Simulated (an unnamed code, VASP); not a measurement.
## In: VASP beside the unnamed code

Aim: how closely do two programs agree when they are given the same cell, functional and k mesh? The cell is taken from a series of runs on this material, whose earlier steps may have relaxed, scaled, displaced or heated it; both programs get it as it stands.

Calculated with the unnamed code; plane waves, with VASP 6.6.1 beside it; LDA.

## Step 1: The starting structure

Symmetry: I4/mmm, No. 139, tetragonal system. The conventional cell has a = 3.254 Å, b = 3.254 Å, c = 4.630 Å, α = 90.00°, β = 90.00°, γ = 90.00°. In has 12 In at 3.25 to 3.26 Å nearest.

## Step 2: VASP: elastic constants, LDA

Elastic constants are differences of stresses under small strains, so they test the stress and the mesh.

Lines of VASP's logs that name or quote its potential files are left out.

INCAR reads:

```
SYSTEM = In
PREC = Accurate
ENCUT = 500
EDIFF = 1E-08
NELM = 120
ISMEAR = 0
SIGMA = 0.1
LREAL = .FALSE.
ALGO = Normal
GGA = CA
NBANDS = 12
LORBIT = 11
LWAVE = .FALSE.
LCHARG = .FALSE.
ISIF = 3
IBRION = 6
NFREE = 2
POTIM = 0.015
NSW = 1
LASPH = .TRUE.
GGA_COMPAT = .FALSE.
KPAR = 2
```

POSCAR reads:

```
In
1.0
   -1.6269150556      1.6269150556      2.3147554513
    1.6269150556     -1.6269150556      2.3147554513
    1.6269150556      1.6269150556     -2.3147554513
In
1
Direct
    0.0000000000      0.0000000000      0.0000000000
```

KPOINTS reads:

```
Automatic mesh
0
Gamma
10 10 10
0 0 0
```

PAW data sets: In_d (LDA family, release 64).

Command:

```bash
$ mpirun -np 2 vasp_std
```

Numbers of over 12 decimals in the logs are rounded to 6 here.

The program printed:

```text
[banner, memory and clock lines left out]
running    2 mpi-ranks, on    1 nodes
 distrk:  each k-point on    1 cores,    2 groups
 distr:  one band on    1 cores,    1 groups

 POSCAR found type information on POSCAR In
 POSCAR found :  1 types and       1 ions
 LDA part: xc-table for (Slater(with rela. corr.)+CA(PZ))
 , standard interpolation
 POSCAR, INCAR and KPOINTS ok, starting setup
 FFT: planning ... GRIDC
 FFT: planning ... GRID_SOFT
 FFT: planning ... GRID
 WAVECAR not read
 entering main loop
       N       E                     dE             d eps       ncg     rms          rms(c)
DAV:   1     0.775696904481E+02    0.77570E+02   -0.61249E+03  2488   0.137E+03
DAV:   2     0.547259287772E+00   -0.77022E+02   -0.74738E+02  2576   0.292E+02
DAV:   3    -0.318812249918E+01   -0.37354E+01   -0.37212E+01  2892   0.645E+01
DAV:   4    -0.327061764186E+01   -0.82495E-01   -0.82468E-01  3144   0.954E+00
DAV:   5    -0.327420850158E+01   -0.35909E-02   -0.35908E-02  3364   0.175E+00    0.275E+00
DAV:   6    -0.324297400297E+01    0.31234E-01   -0.44400E-02  3140   0.442E+00    0.134E+00
DAV:   7    -0.323560028536E+01    0.73737E-02   -0.12666E-02  3688   0.211E+00    0.276E-01
DAV:   8    -0.323482675450E+01    0.77353E-03   -0.83242E-04  3048   0.545E-01    0.198E-02
DAV:   9    -0.323482346110E+01    0.32934E-05   -0.13685E-05  3632   0.523E-02    0.168E-02
DAV:  10    -0.323482363891E+01   -0.17781E-06   -0.65465E-07  2888   0.902E-03    0.521E-04
DAV:  11    -0.323482364142E+01   -0.25052E-08   -0.30181E-08  3120   0.244E-03
   1 F= -.32348236E+01 E0= -.32342508E+01  d E =-.114577E-02
[... from here on, the cycles between the ionic steps are left out ...]
   2 F= -.32336615E+01 E0= -.32328798E+01  d E =-.156327E-02
   3 F= -.32320854E+01 E0= -.32314689E+01  d E =-.123296E-02
   4 F= -.32336615E+01 E0= -.32328798E+01  d E =-.156326E-02
   9 F= -.32348848E+01 E0= -.32345634E+01  d E =-.642840E-03
  10 F= -.32338987E+01 E0= -.32331841E+01  d E =-.142922E-02
  11 F= -.32338986E+01 E0= -.32331839E+01  d E =-.142927E-02
  12 F= -.32338989E+01 E0= -.32331854E+01  d E =-.142709E-02
  13 F= -.32338988E+01 E0= -.32331853E+01  d E =-.142708E-02
  14 F= -.32348201E+01 E0= -.32342472E+01  d E =-.114577E-02
  15 F= -.32348201E+01 E0= -.32342472E+01  d E =-.114578E-02
  16 F= -.32348198E+01 E0= -.32342469E+01  d E =-.114578E-02
 Finite differences progress:
  Degree of freedom:   8/  8
  Displacement:        1/  2
  Total:              15/ 16
 bond charge predicted
       N       E                     dE             d eps       ncg     rms          rms(c)
DAV:   1    -0.322468645828E+01    0.10133E-01   -0.46293E+00  2892   0.153E+01    0.738E-02
DAV:   2    -0.323473555194E+01   -0.10049E-01   -0.10174E-01  3028   0.340E+00    0.453E-02
DAV:   3    -0.323484196761E+01   -0.10642E-03   -0.14389E-03  3088   0.331E-01    0.285E-02
DAV:   4    -0.323482464975E+01    0.17318E-04   -0.20050E-04  3128   0.245E-01    0.179E-02
DAV:   5    -0.323482094609E+01    0.37037E-05   -0.11757E-05  3192   0.583E-02    0.962E-03
DAV:   6    -0.323481979777E+01    0.11483E-05   -0.61429E-06  3184   0.517E-02    0.117E-03
DAV:   7    -0.323481977091E+01    0.26860E-07   -0.34398E-07  3268   0.108E-02    0.428E-04
DAV:   8    -0.323481976976E+01    0.11512E-08   -0.71541E-09  1772   0.141E-03
  17 F= -.32348198E+01 E0= -.32342469E+01  d E =-.114577E-02
 Finite differences progress:
  Degree of freedom:   8/  8
  Displacement:        2/  2
  Total:              16/ 16
```

Parts of OUTCAR (step 2):

```text
ion  position               nearest neighbor table
   1  0.000  0.000  0.000-

  LATTYP: Found a body centered tetragonal cell.
 ALAT       =     3.2538301112
 C/A-ratio  =     1.4227881433

 Subroutine GETGRP returns: Found 16 space group operations
 (whereof 16 operations were pure point group operations)

The static configuration has the point symmetry D_4h.

 Found    102 irreducible k-points:

   k-points           NKPTS =    102   k-points in BZ     NKDIM =    102   number of bands    NBANDS=     12

   dimension x,y,z NGX =    24 NGY =   24 NGZ =   24
   dimension x,y,z NGXF=    48 NGYF=   48 NGZF=   48

   ENCUT  =  500.0 eV  36.75 Ry    6.06 a.u.   5.95  5.95  5.95*2*pi/ulx,y,z

   NELECT =      13.0000    total number of electrons

 k-points in reciprocal lattice and weights: Automatic mesh
   0.00000000  0.00000000  0.00000000       0.001
   0.10000000  0.00000000 -0.00000000       0.008
   0.20000000  0.00000000 -0.00000000       0.008
   0.30000000  0.00000000 -0.00000000       0.008
   0.40000000  0.00000000 -0.00000000       0.008
   0.50000000  0.00000000  0.00000000       0.004
   0.10000000  0.10000000 -0.00000000       0.008
   0.20000000  0.10000000 -0.00000000       0.016
   0.30000000  0.10000000 -0.00000000       0.016
[...]
-0.40000000 -0.40000000  0.40000000       0.002
   0.50000000  0.50000000  0.50000000       0.001

 average (electrostatic) potential at core
       1 -92.7085

 E-fermi :   7.9254

 k-point     1 :       0.0000    0.0000    0.0000
  band No.  band energies     occupation
    ...
      2      -6.6364      2.00000
      3      -6.6364      2.00000
      4      -6.4358      2.00000
      5      -6.4251      2.00000
      6      -2.0427      2.00000
      7      19.0354      0.00000
      8      19.0354      0.00000
      9      19.0510      0.00000
     10      19.7405      0.00000
     11      22.5910      0.00000
    ...

 k-point     2 :       0.1000    0.0000   -0.0000
  band No.  band energies     occupation
    ...
      2      -6.6221      2.00000
      3      -6.6169      2.00000
      4      -6.4372      2.00000
      5      -6.4274      2.00000
      6      -1.8120      2.00000
      7      16.5797      0.00000
      8      18.6606      0.00000
      9      18.6700      0.00000
     10      19.6109      0.00000
     11      23.2538      0.00000
    ...

 k-point     3 :       0.2000    0.0000   -0.0000
  band No.  band energies     occupation
    ...
      2      -6.5936      2.00000
      3      -6.5867      2.00000
      4      -6.4173      2.00000
      5      -6.4114      2.00000
      6      -1.1087      2.00000
      7      13.0005      0.00000
      8      17.9454      0.00000
      9      17.9913      0.00000
     10      19.5450      0.00000
     11      23.0777      0.00000
    ...

  Total        0.0428865      0.0428865      0.0337880      0.0000000     -0.0000000      0.0000000
  in kB        2.8037331      2.8037331      2.2089110      0.0000000     -0.0000000      0.0000000
  external PRESSURE =       2.6054591 kB  Pullay stress =       0.0000000 kB

  energy-cutoff  :      500.00
  volume of cell :       24.51
      direct lattice vectors                 reciprocal lattice vectors
    -1.626915056  1.626915056  2.314755451     0.000000000  0.307330120  0.216005539
     1.626915056 -1.626915056  2.314755451     0.307330120  0.000000000  0.216005539
     1.626915056  1.626915056 -2.314755451     0.307330120  0.307330120  0.000000000

 POSITION                                       TOTAL-FORCE (eV/Angst)
 -----------------------------------------------------------------------------------
      0.00000      0.00000     -0.01500        -0.000000     -0.000000      0.000000
 -----------------------------------------------------------------------------------
    total drift:                               -0.000000     -0.000000     -0.000017

  FREE ENERGIE OF THE ION-ELECTRON SYSTEM (eV)
  ---------------------------------------------------
  free  energy   TOTEN  =        -3.2348197698 eV

  energy  without entropy=       -3.2336739948  energy(sigma->0) =       -3.23424688

  SYMMETRIZED ELASTIC MODULI (kBar)
 Direction    XX          YY          ZZ          XY          YZ          ZX
 --------------------------------------------------------------------------------
 XX        1107.6177     58.2457    427.1923      0.0000      0.0000      0.0000
 YY          58.2457   1107.6177    427.1923      0.0000     -0.0000     -0.0000
 ZZ         427.1923    427.1923    724.3076      0.0000      0.0000      0.0000
 XY           0.0000      0.0000      0.0000     17.1208      0.0000      0.0000
 YZ           0.0000     -0.0000      0.0000      0.0000    506.4474      0.0000
 ZX           0.0000     -0.0000      0.0000      0.0000      0.0000    506.4474
 --------------------------------------------------------------------------------

 Eigenvectors and eigenvalues of the dynamical matrix
 ----------------------------------------------------

   1 f  =    0.000000 THz     0.000000 2PiTHz    0.000000 cm-1     0.000000 meV
             X         Y         Z           dx          dy          dz
      0.000000  0.000000  0.000000     0.000000    0.000000    1.000000

   2 f/i=    0.000000 THz     0.000000 2PiTHz    0.000000 cm-1     0.000000 meV
             X         Y         Z           dx          dy          dz
      0.000000  0.000000  0.000000     0.000000    1.000000    0.000000

   3 f/i=    0.000000 THz     0.000000 2PiTHz    0.000000 cm-1     0.000000 meV
             X         Y         Z           dx          dy          dz
      0.000000  0.000000  0.000000     1.000000    0.000000    0.000000

 ELASTIC MODULI CONTR FROM IONIC RELAXATION (kBar)
 Direction    XX          YY          ZZ          XY          YZ          ZX
 --------------------------------------------------------------------------------
 XX           0.0000      0.0000      0.0000      0.0000      0.0000      0.0000
 YY           0.0000      0.0000      0.0000      0.0000      0.0000      0.0000
 ZZ           0.0000      0.0000      0.0000      0.0000      0.0000      0.0000
 XY           0.0000      0.0000      0.0000      0.0000      0.0000      0.0000
 YZ           0.0000      0.0000      0.0000      0.0000      0.0000      0.0000
 ZX           0.0000      0.0000      0.0000      0.0000      0.0000      0.0000
 --------------------------------------------------------------------------------

 TOTAL ELASTIC MODULI (kBar)
 Direction    XX          YY          ZZ          XY          YZ          ZX
 --------------------------------------------------------------------------------
 XX        1107.6177     58.2457    427.1923      0.0000      0.0000      0.0000
 YY          58.2457   1107.6177    427.1923      0.0000     -0.0000     -0.0000
 ZZ         427.1923    427.1923    724.3076      0.0000      0.0000      0.0000
 XY           0.0000      0.0000      0.0000     17.1208      0.0000      0.0000
 YZ           0.0000     -0.0000      0.0000      0.0000    506.4474      0.0000
 ZX           0.0000     -0.0000      0.0000      0.0000      0.0000    506.4474
 --------------------------------------------------------------------------------

 total charge
# of ion       s       p       d       tot
------------------------------------------
    1        1.014   0.534   9.851  11.400

[... 3 further parts left out ...]
```

CONTCAR:

```
In
   1.00000000000000
    -1.6269150556000000    1.6269150556000000    2.3147554512999999
     1.6269150556000000   -1.6269150556000000    2.3147554512999999
     1.6269150556000000    1.6269150556000000   -2.3147554512999999
  In
     1
Direct
    -0.0032400830920553   -0.0032400830920553    0.0000000000000000
```

This run has no spin polarisation. Its electron count is odd, so without a moment it is a metal by construction. The last energy, forces, stress and levels in OUTCAR belong to the last displaced cell, not to the cell of POSCAR. The k-mesh is coarse for a metal.

Levels, forces or a CONTCAR printed for this step are those of its last displaced cell, not of the structure at rest.

(Continued in part 2 of 2.)

[Lines on the potential files, build, host, timing and source positions are cut from VASP's logs without a mark.]

[Logs are printed without paths, hosts, clocks, repeated set-up lines and the standing remarks that a program may print on its own settings, such as how far it seeks lower states.]

[Hosts, paths, dates, database ids (printed as entryN), source tags and the programs' standing remarks are cut or masked in the printed files.]

[VASP runs that did not converge can be left out without a line of their own.]
